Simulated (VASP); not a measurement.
**A VASP study of Ge (AM05): structure first, properties next**

Aim: relax Ge with AM05, compute its properties on that cell and hold them against experiment. The steps: full relaxation (AM05), single point with fields (AM05), bands along the symmetry lines (AM05), density of states (AM05), vibrations at Γ (AM05) and independent-particle dielectric function (AM05). Left out of this account: 1 further run (dielectric: a response that the mesh can't converge at so small a gap). The start is a cell from a database of measured crystal structures.

Main program and level: VASP 6.6.1; AM05; plane waves and PAW (Ge_d).

Experimental background.

“Dramatic Changes in Thermoelectric Power of Germanium under Pressure: Printing n–p Junctions by Applied Stress” (2017, pmc:5349603) reports for Ge, simple tetragonal st12 (Ge-III), by X-ray diffraction, Rietveld refinement (polycrystal recovered from high pressure): lattice constant a 5.927 ± 0.002 Å [metastable phase recovered from high pressure, slightly textured polycrystal]; lattice constant c 6.969 ± 0.006 Å [metastable phase recovered from high pressure, slightly textured polycrystal].

For Ge, ST12 tetragonal (Ge-III) (powder ground from phase-pure bulk sample), “Properties of the exotic metastable ST12 germanium allotrope” (2017, pmc:5216117) gives, by diffuse reflectance, Kubelka-Munk Tauc analysis: band gap (fundamental indirect gap from Tauc plot) 0.59 ± 0.02 eV [Tauc extrapolation of powder diffuse reflectance; uncertainty is sample-to-sample …].

### 1. The starting structure

Before any relaxation, the start is as follows. It takes space group P4_32_12 (No. 96, tetragonal). The conventional cell has a = 5.930 Å, b = 5.930 Å, c = 6.980 Å, α = 90.00°, β = 90.00°, γ = 90.00°. Nearest to Ge lie 4 Ge at 2.44 to 2.55 Å. Nearest to Ge lie 4 Ge at 2.44 to 2.55 Å.

As a file:

```xyz
12
Lattice="5.9300 0.0000 0.0000 0.0000 5.9300 0.0000 0.0000 0.0000 6.9800" Properties=species:S:1:pos:R:3 pbc="T T T"
Ge    0.4447    0.4447    0.0000
Ge    2.5202    3.4097    5.2350
Ge    5.4852    5.4852    3.4900
Ge    3.4097    2.5202    1.7450
Ge    0.9885    2.2237    1.7450
Ge    0.7412    3.9535    0.0000
Ge    4.9415    3.7062    5.2350
Ge    5.1887    1.9765    3.4900
Ge    3.9535    0.7412    0.0000
Ge    3.7062    4.9415    1.7450
Ge    1.9765    5.1887    3.4900
Ge    2.2237    0.9885    5.2350
```

### 2. Full relaxation (AM05)

Properties are meant for the cell that this level of theory prefers, so cell and atoms are relaxed first (ISIF = 3) until forces and stress are small; EDIFFG sets the threshold. AM05 is built from the electron gas and the surface model, and does well on lattice constants.

INCAR reads:

```
SYSTEM = Ge
PREC = Accurate
ENCUT = 410
EDIFF = 1E-06
NELM = 100
ISMEAR = 0
SIGMA = 0.05
LREAL = .FALSE.
ALGO = Normal
GGA = AM
NBANDS = 104
LORBIT = 11
LWAVE = .FALSE.
LCHARG = .FALSE.
KPAR = 8
IBRION = 2
NSW = 60
ISIF = 3
EDIFFG = -0.01
```

POSCAR reads:

```
Ge
1.0
    5.9300000000      0.0000000000      0.0000000000
    0.0000000000      5.9300000000      0.0000000000
    0.0000000000      0.0000000000      6.9800000000
Ge
12
Direct
    0.0750000000      0.0750000000      0.0000000000
    0.4250000000      0.5750000000      0.7500000000
    0.9250000000      0.9250000000      0.5000000000
    0.5750000000      0.4250000000      0.2500000000
    0.1667000000      0.3750000000      0.2500000000
    0.1250000000      0.6667000000      0.0000000000
    0.8333000000      0.6250000000      0.7500000000
    0.8750000000      0.3333000000      0.5000000000
    0.6667000000      0.1250000000      0.0000000000
    0.6250000000      0.8333000000      0.2500000000
    0.3333000000      0.8750000000      0.5000000000
    0.3750000000      0.1667000000      0.7500000000
```

KPOINTS reads:

```
Automatic mesh
0
Gamma
4 4 4
0 0 0
```

The projector-augmented-wave data sets are Ge_d (PBE family, release 64).

Started as:

```sh
$ mpirun -np 8 vasp_std
```

Output:

```text
[banner, memory and clock lines left out]
running    8 mpi-ranks, on    1 nodes
 distrk:  each k-point on    1 cores,    8 groups
 distr:  one band on    1 cores,    1 groups

 POSCAR found type information on POSCAR Ge
 POSCAR found :  1 types and      12 ions
|                                                                             |
|           W    W    AA    RRRRR   N    N  II  N    N   GGGG   !!!           |
|           W    W   A  A   R    R  NN   N  II  NN   N  G    G  !!!           |
|           W    W  A    A  R    R  N N  N  II  N N  N  G       !!!           |
|           W WW W  AAAAAA  RRRRR   N  N N  II  N  N N  G  GGG   !            |
|           WW  WW  A    A  R   R   N   NN  II  N   NN  G    G                |
|           W    W  A    A  R    R  N    N  II  N    N   GGGG   !!!           |
|                                                                             |
|     For optimal performance we recommend to set                             |
|       NCORE = 2 up to number-of-cores-per-socket                            |
|     NCORE specifies how many cores store one orbital (NPAR=cpu/NCORE).      |
|     This setting can greatly improve the performance of VASP for DFT.       |
|     The default, NCORE=1 might be grossly inefficient on modern             |
|     multi-core architectures or massively parallel machines. Do your        |
|     Unfortunately you need to use the default for GW and RPA                |
|     calculations (for HF NCORE is supported but not extensively tested      |
|     yet).                                                                   |
|                                                                             |

|                                                                             |
|               ----> ADVICE to this user running VASP <----                  |
|                                                                             |
|     You enforced a specific xc type in the INCAR file but a different       |
|     [... a line on the potential file left out ...]
|     I HOPE YOU KNOW WHAT YOU ARE DOING!                                     |
|                                                                             |

 LDA part: xc-table for (Slater+PW92), standard interpolation
 POSCAR, INCAR and KPOINTS ok, starting setup
 FFT: planning ... GRIDC
 FFT: planning ... GRID_SOFT
 FFT: planning ... GRID
 WAVECAR not read
 entering main loop
       N       E                     dE             d eps       ncg     rms          rms(c)
DAV:   1     0.212711256569E+04    0.21271E+04   -0.60431E+04  4400   0.408E+03
DAV:   2     0.388972362812E+03   -0.17381E+04   -0.16742E+04  3744   0.105E+03
DAV:   3    -0.931712567959E+01   -0.39829E+03   -0.38246E+03  3816   0.257E+02
DAV:   4    -0.534357699527E+02   -0.44119E+02   -0.42851E+02  4272   0.918E+01
DAV:   5    -0.552655576662E+02   -0.18298E+01   -0.18149E+01  4224   0.215E+01    0.754E+00
DAV:   6    -0.549124243723E+02    0.35313E+00   -0.59336E-01  4352   0.433E+00    0.416E+00
DAV:   7    -0.547353824008E+02    0.17704E+00   -0.32766E-01  4112   0.444E+00    0.454E-01
DAV:   8    -0.547411209279E+02   -0.57385E-02   -0.10691E-01  4208   0.548E+00    0.249E-01
DAV:   9    -0.547420090576E+02   -0.88813E-03   -0.16051E-02  4792   0.231E+00    0.152E-01
DAV:  10    -0.547426977060E+02   -0.68865E-03   -0.62950E-03  4032   0.889E-01    0.676E-02
DAV:  11    -0.547427256325E+02   -0.27926E-04   -0.10951E-03  4320   0.977E-01    0.205E-02
DAV:  12    -0.547427619872E+02   -0.36355E-04   -0.33476E-04  4800   0.119E-01    0.100E-02
DAV:  13    -0.547427643865E+02   -0.23993E-05   -0.36604E-05  4328   0.151E-01    0.339E-03
DAV:  14    -0.547427642980E+02    0.88570E-07   -0.23270E-06  2600   0.492E-02
   1 F= -.54742764E+02 E0= -.54742764E+02  d E =-.547428E+02
 curvature:   0.00 expect dE= 0.000E+00 dE for cont linesearch  0.000E+00
 trial: gam= 0.00000 g(F)=  0.245E+00 g(S)=  0.494E-02 ort = 0.000E+00 (trialstep = 0.100E+01)
 search vector abs. value=  0.250E+00
 bond charge predicted
       N       E                     dE             d eps       ncg     rms          rms(c)
DAV:   1    -0.548174666932E+02   -0.74702E-01   -0.54164E+01  4304   0.285E+01    0.122E+00
DAV:   2    -0.549027947788E+02   -0.85328E-01   -0.11064E+00  5048   0.822E+00    0.811E-01
DAV:   3    -0.548894907318E+02    0.13304E-01   -0.72856E-02  4688   0.773E+00    0.292E-01
DAV:   4    -0.548885817189E+02    0.90901E-03   -0.18836E-02  4808   0.266E+00    0.918E-02
DAV:   5    -0.548896580642E+02   -0.10763E-02   -0.13073E-02  3976   0.784E-01    0.673E-02
DAV:   6    -0.548896494409E+02    0.86233E-05   -0.10446E-03  4648   0.210E-01    0.392E-02
DAV:   7    -0.548896226187E+02    0.26822E-04   -0.66405E-05  4720   0.633E-01    0.130E-02
DAV:   8    -0.548896230459E+02   -0.42721E-06   -0.31937E-05  4224   0.193E-01    0.508E-03
DAV:   9    -0.548896258998E+02   -0.28539E-05   -0.32323E-05  4928   0.668E-02    0.257E-03
DAV:  10    -0.548896262506E+02   -0.35078E-06   -0.45326E-06  3328   0.146E-02
   2 F= -.54889626E+02 E0= -.54889626E+02  d E =-.146862E+00
[... from here on, the cycles between the ionic steps are left out ...]
   3 F= -.54894129E+02 E0= -.54894129E+02  d E =-.151365E+00
   4 F= -.54930150E+02 E0= -.54930150E+02  d E =-.360208E-01
   5 F= -.54939131E+02 E0= -.54939131E+02  d E =-.450016E-01
   6 F= -.54941315E+02 E0= -.54941315E+02  d E =-.218440E-02
   7 F= -.54945183E+02 E0= -.54945183E+02  d E =-.605205E-02
   8 F= -.54945594E+02 E0= -.54945594E+02  d E =-.646321E-02
   9 F= -.54946640E+02 E0= -.54946640E+02  d E =-.104569E-02
  10 F= -.54949331E+02 E0= -.54949331E+02  d E =-.373710E-02
  11 F= -.54952547E+02 E0= -.54952547E+02  d E =-.695313E-02
  12 F= -.54949911E+02 E0= -.54949911E+02  d E =-.431702E-02
  13 F= -.54953027E+02 E0= -.54953027E+02  d E =-.743330E-02
  14 F= -.54953053E+02 E0= -.54953053E+02  d E =-.745914E-02
  15 F= -.54953056E+02 E0= -.54953056E+02  d E =-.746233E-02
  16 F= -.54953403E+02 E0= -.54953403E+02  d E =-.346088E-03
  17 F= -.54953421E+02 E0= -.54953421E+02  d E =-.365015E-03
  18 F= -.54953415E+02 E0= -.54953415E+02  d E =-.359009E-03
  19 F= -.54953580E+02 E0= -.54953580E+02  d E =-.164969E-03
  20 F= -.54953815E+02 E0= -.54953815E+02  d E =-.399181E-03
 curvature:  -1.83 expect dE=-0.635E-03 dE for cont linesearch -0.682E-05
 trial: gam= 0.59525 g(F)=  0.159E-04 g(S)=  0.332E-03 ort = 0.376E-04 (trialstep = 0.629E+00)
 search vector abs. value=  0.526E-03
 bond charge predicted
       N       E                     dE             d eps       ncg     rms          rms(c)
DAV:   1    -0.549568881859E+02   -0.30729E-02   -0.55391E-02  4888   0.196E+00    0.343E-01
DAV:   2    -0.549546226477E+02    0.22655E-02   -0.62203E-03  4696   0.620E-01    0.173E-01
DAV:   3    -0.549538294040E+02    0.79324E-03   -0.16328E-03  4768   0.423E-01    0.421E-02
DAV:   4    -0.549538095533E+02    0.19851E-04   -0.32780E-04  4128   0.410E-01    0.234E-02
DAV:   5    -0.549537994528E+02    0.10101E-04   -0.75887E-05  5800   0.142E-01    0.634E-03
DAV:   6    -0.549538022489E+02   -0.27962E-05   -0.27429E-05  3936   0.389E-02    0.374E-03
DAV:   7    -0.549538017003E+02    0.54868E-06   -0.15887E-06  2056   0.287E-02
  21 F= -.54953802E+02 E0= -.54953802E+02  d E =0.129076E-04
 trial-energy change:    0.000013  1 .order   -0.000129   -0.000233   -0.000024
 step:   0.7023(harm=  0.7023)  dis= 0.00051  next Energy=   -54.953945 (dE=-0.130E-03)
 reached required accuracy - stopping structural energy minimisation
```

Elapsed: 7.4 min, on 8 MPI ranks of Intel Xeon 6975P-C (Granite Rapids), shared host; peak memory 3.6 GiB.

Lines that name or quote the potential files are left out of all logs, and their timing lines are given in words.

OUTCAR, selected parts (step 2):

```text
ion  position               nearest neighbor table
   1  0.075  0.075  0.000-   6 2.44   9 2.44   5 2.55  12 2.55
   2  0.425  0.575  0.750-   7 2.44  12 2.44  11 2.55   6 2.55
   3  0.925  0.925  0.500-   8 2.44  11 2.44  10 2.55   7 2.55
   4  0.575  0.425  0.250-   5 2.44  10 2.44   9 2.55   8 2.55
   5  0.167  0.375  0.250-   4 2.44   6 2.47   8 2.47   1 2.55
   6  0.125  0.667  0.000-   1 2.44   5 2.47   7 2.47   2 2.55
   7  0.833  0.625  0.750-   2 2.44   6 2.47   8 2.47   3 2.55
   8  0.875  0.333  0.500-   3 2.44   5 2.47   7 2.47   4 2.55
   9  0.667  0.125  0.000-   1 2.44  10 2.47  12 2.47   4 2.55
  10  0.625  0.833  0.250-   4 2.44   9 2.47  11 2.47   3 2.55
  11  0.333  0.875  0.500-   3 2.44  10 2.47  12 2.47   2 2.55
  12  0.375  0.167  0.750-   2 2.44   9 2.47  11 2.47   1 2.55

  LATTYP: Found a simple tetragonal cell.
 ALAT       =     5.9300000000
 C/A-ratio  =     1.1770657673

 Subroutine GETGRP returns: Found  8 space group operations
 (whereof  2 operations were pure point group operations)

The static configuration has the point symmetry C_2 .
 The point group associated with its full space group is D_4 .

 Found     18 irreducible k-points:

   k-points           NKPTS =     18   k-points in BZ     NKDIM =     18   number of bands    NBANDS=    104

   dimension x,y,z NGX =    40 NGY =   40 NGZ =   48
   dimension x,y,z NGXF=    80 NGYF=   80 NGZF=   96

   ENCUT  =  410.0 eV  30.13 Ry    5.49 a.u.   9.79  9.79 11.52*2*pi/ulx,y,z

   NELECT =     168.0000    total number of electrons

 k-points in reciprocal lattice and weights: Automatic mesh
   0.00000000  0.00000000  0.00000000       0.016
   0.25000000  0.00000000  0.00000000       0.062
   0.50000000  0.00000000  0.00000000       0.031
   0.25000000  0.25000000  0.00000000       0.062
   0.50000000  0.25000000  0.00000000       0.062
   0.50000000  0.50000000  0.00000000       0.016
   0.00000000  0.00000000  0.25000000       0.031
   0.25000000  0.00000000  0.25000000       0.125
   0.50000000  0.00000000  0.25000000       0.062
[...]
0.50000000  0.25000000  0.50000000       0.062
   0.50000000  0.50000000  0.50000000       0.016

 average (electrostatic) potential at core
       1 -73.0586       2 -73.0586       3 -73.0586       4 -73.0586       5 -73.0901
       6 -73.0901       7 -73.0901       8 -73.0901       9 -73.0901      10 -73.0901
      11 -73.0901      12 -73.0901

 E-fermi :   5.4893

 k-point     1 :       0.0000    0.0000    0.0000
  band No.  band energies     occupation
    ...
     80       3.5314      2.00000
     81       4.2646      2.00000
     82       4.3240      2.00000
     83       4.3240      2.00000
     84       5.0646      2.00000
     85       6.7447      0.00000
     86       7.0184      0.00000
     87       7.0184      0.00000
     88       7.8776      0.00000
     89       8.6725      0.00000
    ...

 k-point     2 :       0.2500    0.0000    0.0000
  band No.  band energies     occupation
    ...
     80       3.5515      2.00000
     81       3.7078      2.00000
     82       4.1020      2.00000
     83       4.4979      2.00000
     84       4.9627      2.00000
     85       6.8458      0.00000
     86       7.4765      0.00000
     87       7.8095      0.00000
     88       8.0841      0.00000
     89       8.1122      0.00000
    ...

 k-point     3 :       0.5000    0.0000    0.0000
  band No.  band energies     occupation
    ...
     80       3.5132      2.00000
     81       4.7211      2.00000
     82       4.7211      2.00000
     83       5.2437      2.00000
     84       5.2437      2.00000
     85       6.5838      0.00000
     86       6.5838      0.00000
     87       7.6024      0.00000
     88       7.6024      0.00000
     89       7.8633      0.00000
    ...

  Total        0.0208874      0.0208874     -0.1011743      0.0000000      0.0000000      0.0000000
  in kB        0.1376084      0.1376084     -0.6665472      0.0000000      0.0000000      0.0000000
  external PRESSURE =      -0.1304434 kB  Pullay stress =       0.0000000 kB

  energy-cutoff  :      410.00
  volume of cell :      243.19
      direct lattice vectors                 reciprocal lattice vectors
     5.899782183 -0.000000000 -0.000000000     0.169497783 -0.000000000  0.000000000
    -0.000000000  5.899782183  0.000000000     0.000000000  0.169497783 -0.000000000
    -0.000000000  0.000000000  6.986795728     0.000000000 -0.000000000  0.143127127

 POSITION                                       TOTAL-FORCE (eV/Angst)
 -----------------------------------------------------------------------------------
      0.51844      0.51844     -0.00000        -0.001841     -0.001841     -0.000000
      2.43145      3.46833      5.24010         0.001841     -0.001841     -0.000000
      5.38134      5.38134      3.49340         0.001841      0.001841     -0.000000
      3.46833      2.43145      1.74670        -0.001841      0.001841     -0.000000
      1.00363      2.17756      1.77386         0.003598      0.000687      0.008344
      0.77233      3.95353      0.02717        -0.000687      0.003598      0.008344
      4.89615      3.72222      5.26726        -0.003598     -0.000687      0.008344
      5.12745      1.94626      3.52056         0.000687     -0.003598      0.008344
      3.95353      0.77233      6.95963         0.003598     -0.000687     -0.008344
      3.72222      4.89615      1.71953        -0.000687     -0.003598     -0.008344
      1.94626      5.12745      3.46623        -0.003598      0.000687     -0.008344
      2.17756      1.00363      5.21293         0.000687      0.003598     -0.008344
 -----------------------------------------------------------------------------------
    total drift:                               -0.000002      0.000002      0.000000

  FREE ENERGIE OF THE ION-ELECTRON SYSTEM (eV)
  ---------------------------------------------------
  free  energy   TOTEN  =       -54.9538017003 eV

  energy  without entropy=      -54.9538017003  energy(sigma->0) =      -54.95380170

 reached required accuracy - stopping structural energy minimisation

 total charge
# of ion       s       p       d       tot
------------------------------------------
    1        1.150   1.198  10.030  12.378
    2        1.150   1.198  10.030  12.378
    3        1.150   1.198  10.030  12.378
    4        1.150   1.198  10.030  12.378
    5        1.158   1.179  10.027  12.364
    6        1.158   1.179  10.027  12.364
    7        1.158   1.179  10.027  12.364
    8        1.158   1.179  10.027  12.364
    9        1.158   1.179  10.027  12.364
   10        1.158   1.179  10.027  12.364
   11        1.158   1.179  10.027  12.364
   12        1.158   1.179  10.027  12.364
--------------------------------------------------
tot         13.860  14.226 120.335 148.421

[... 3 further parts left out ...]
```

The gap is read on the k-mesh alone, so it is an upper bound where the band edges lie off the mesh. The PAW data sets were made with PBE, which is usual practice but a small mismatch for other functionals. The run keeps the 8 symmetry operations of its start, so it cannot find a distortion of lower symmetry.

Relaxation path:

```csv
step,energy less that of the first step (eV),largest force (eV/Å),pressure (GPa),volume (Å³)
1,0.0000,0.9227,-0.16,245.45
2,-0.1469,0.2226,0.09,244.74
3,-0.1514,0.2331,0.10,244.59
4,-0.1874,0.1217,0.06,244.89
5,-0.1964,0.0673,0.02,245.13
6,-0.1986,0.0501,-0.04,245.24
7,-0.2024,0.0814,-0.36,245.60
8,-0.2028,0.0990,-0.39,245.74
9,-0.2039,0.0940,-0.39,245.54
10,-0.2066,0.0777,-0.29,244.95
11,-0.2098,0.0447,-0.14,243.75
12,-0.2071,0.0269,0.44,241.37
13,-0.2103,0.0200,0.21,242.87
14,-0.2103,0.0264,0.10,243.09
15,-0.2103,0.0240,0.19,243.04
16,-0.2106,0.0225,-0.02,243.46
17,-0.2107,0.0228,0.01,243.54
18,-0.2107,0.0232,-0.06,243.70
19,-0.2108,0.0192,-0.12,243.66
20,-0.2111,0.0056,-0.11,243.52
21,-0.2110,0.0091,-0.01,243.19
```

```csv
"conventional cell, symmetrised",before,after,change
a (Å),5.930,5.900,-0.5 %
b (Å),5.930,5.900,-0.5 %
c (Å),6.980,6.987,+0.1 %
volume (Å³/atom),20.45,20.27,-0.9 %
```

The atoms that moved most (Å, as changes of fractional coordinates times the final cell):

```
atom      dx      dy      dz  length
 Ge3  -0.076  -0.076   0.000   0.107
 Ge2  -0.076   0.076   0.000   0.107
 Ge4   0.076  -0.076   0.000   0.107
 Ge1   0.076   0.076   0.000   0.107
 Ge9   0.020   0.035  -0.027   0.049
Ge12  -0.035   0.020  -0.027   0.049
 Ge7  -0.020   0.035   0.027   0.049
 Ge6   0.035   0.020   0.027   0.049
```

Final coordinates:

```xyz
12
Lattice="5.8998 0.0000 0.0000 0.0000 5.8998 0.0000 0.0000 0.0000 6.9868" Properties=species:S:1:pos:R:3 pbc="T T T"
Ge    0.5184    0.5184    0.0000
Ge    2.4315    3.4683    5.2401
Ge    5.3813    5.3813    3.4934
Ge    3.4683    2.4315    1.7467
Ge    1.0036    2.1776    1.7739
Ge    0.7723    3.9535    0.0272
Ge    4.8961    3.7222    5.2673
Ge    5.1274    1.9463    3.5206
Ge    3.9535    0.7723   -0.0272
Ge    3.7222    4.8961    1.7195
Ge    1.9463    5.1274    3.4662
Ge    2.1776    1.0036    5.2129
```

Numbers from this step:

| Property | Result |
| --- | --- |
| electrons | 168 |
| bands | 104 |
| irreducible k-points | 18 |
| symmetry operations | 8 |
| free energy (TOTEN) | -54.9538 eV |
| Fermi energy | 5.489 eV |
| pressure | -0.01304 GPa |
| metallic | no |
| valence top at k | 0.5, 0, 0 |
| conduction bottom at k | 0, 0, 0.5 |
| least direct gap at k | 0.25, 0.25, 0 |
| SCF cycles over all ionic steps | 172 |
| gap on the k-mesh | 0.8777 eV |
| least direct gap on the k-mesh | 1.274 eV |

It ends with a largest force of 0.009 eV/Å and a pressure of -0.01 GPa. The volume lies -0.9 % from that of the database's start, which holds the thermal and zero-point expansion of its experiment.

[end of part 1 of 5]

[Lines on the potential files, build, host, timing and source positions are cut from VASP's logs without a mark.]

[Logs are printed without paths, hosts, clocks, repeated set-up lines and the standing remarks that a program may print on its own settings, such as how far it seeks lower states.]

[Hosts, paths, dates, database ids (printed as entryN), source tags and the programs' standing remarks are cut or masked in the printed files.]

[A measured line is paired with the nearest computed mode of its activity, which favours agreement.]

[In band tables of VASP the shares of atoms and orbitals are scaled to a sum of 1 inside the atoms' spheres.]
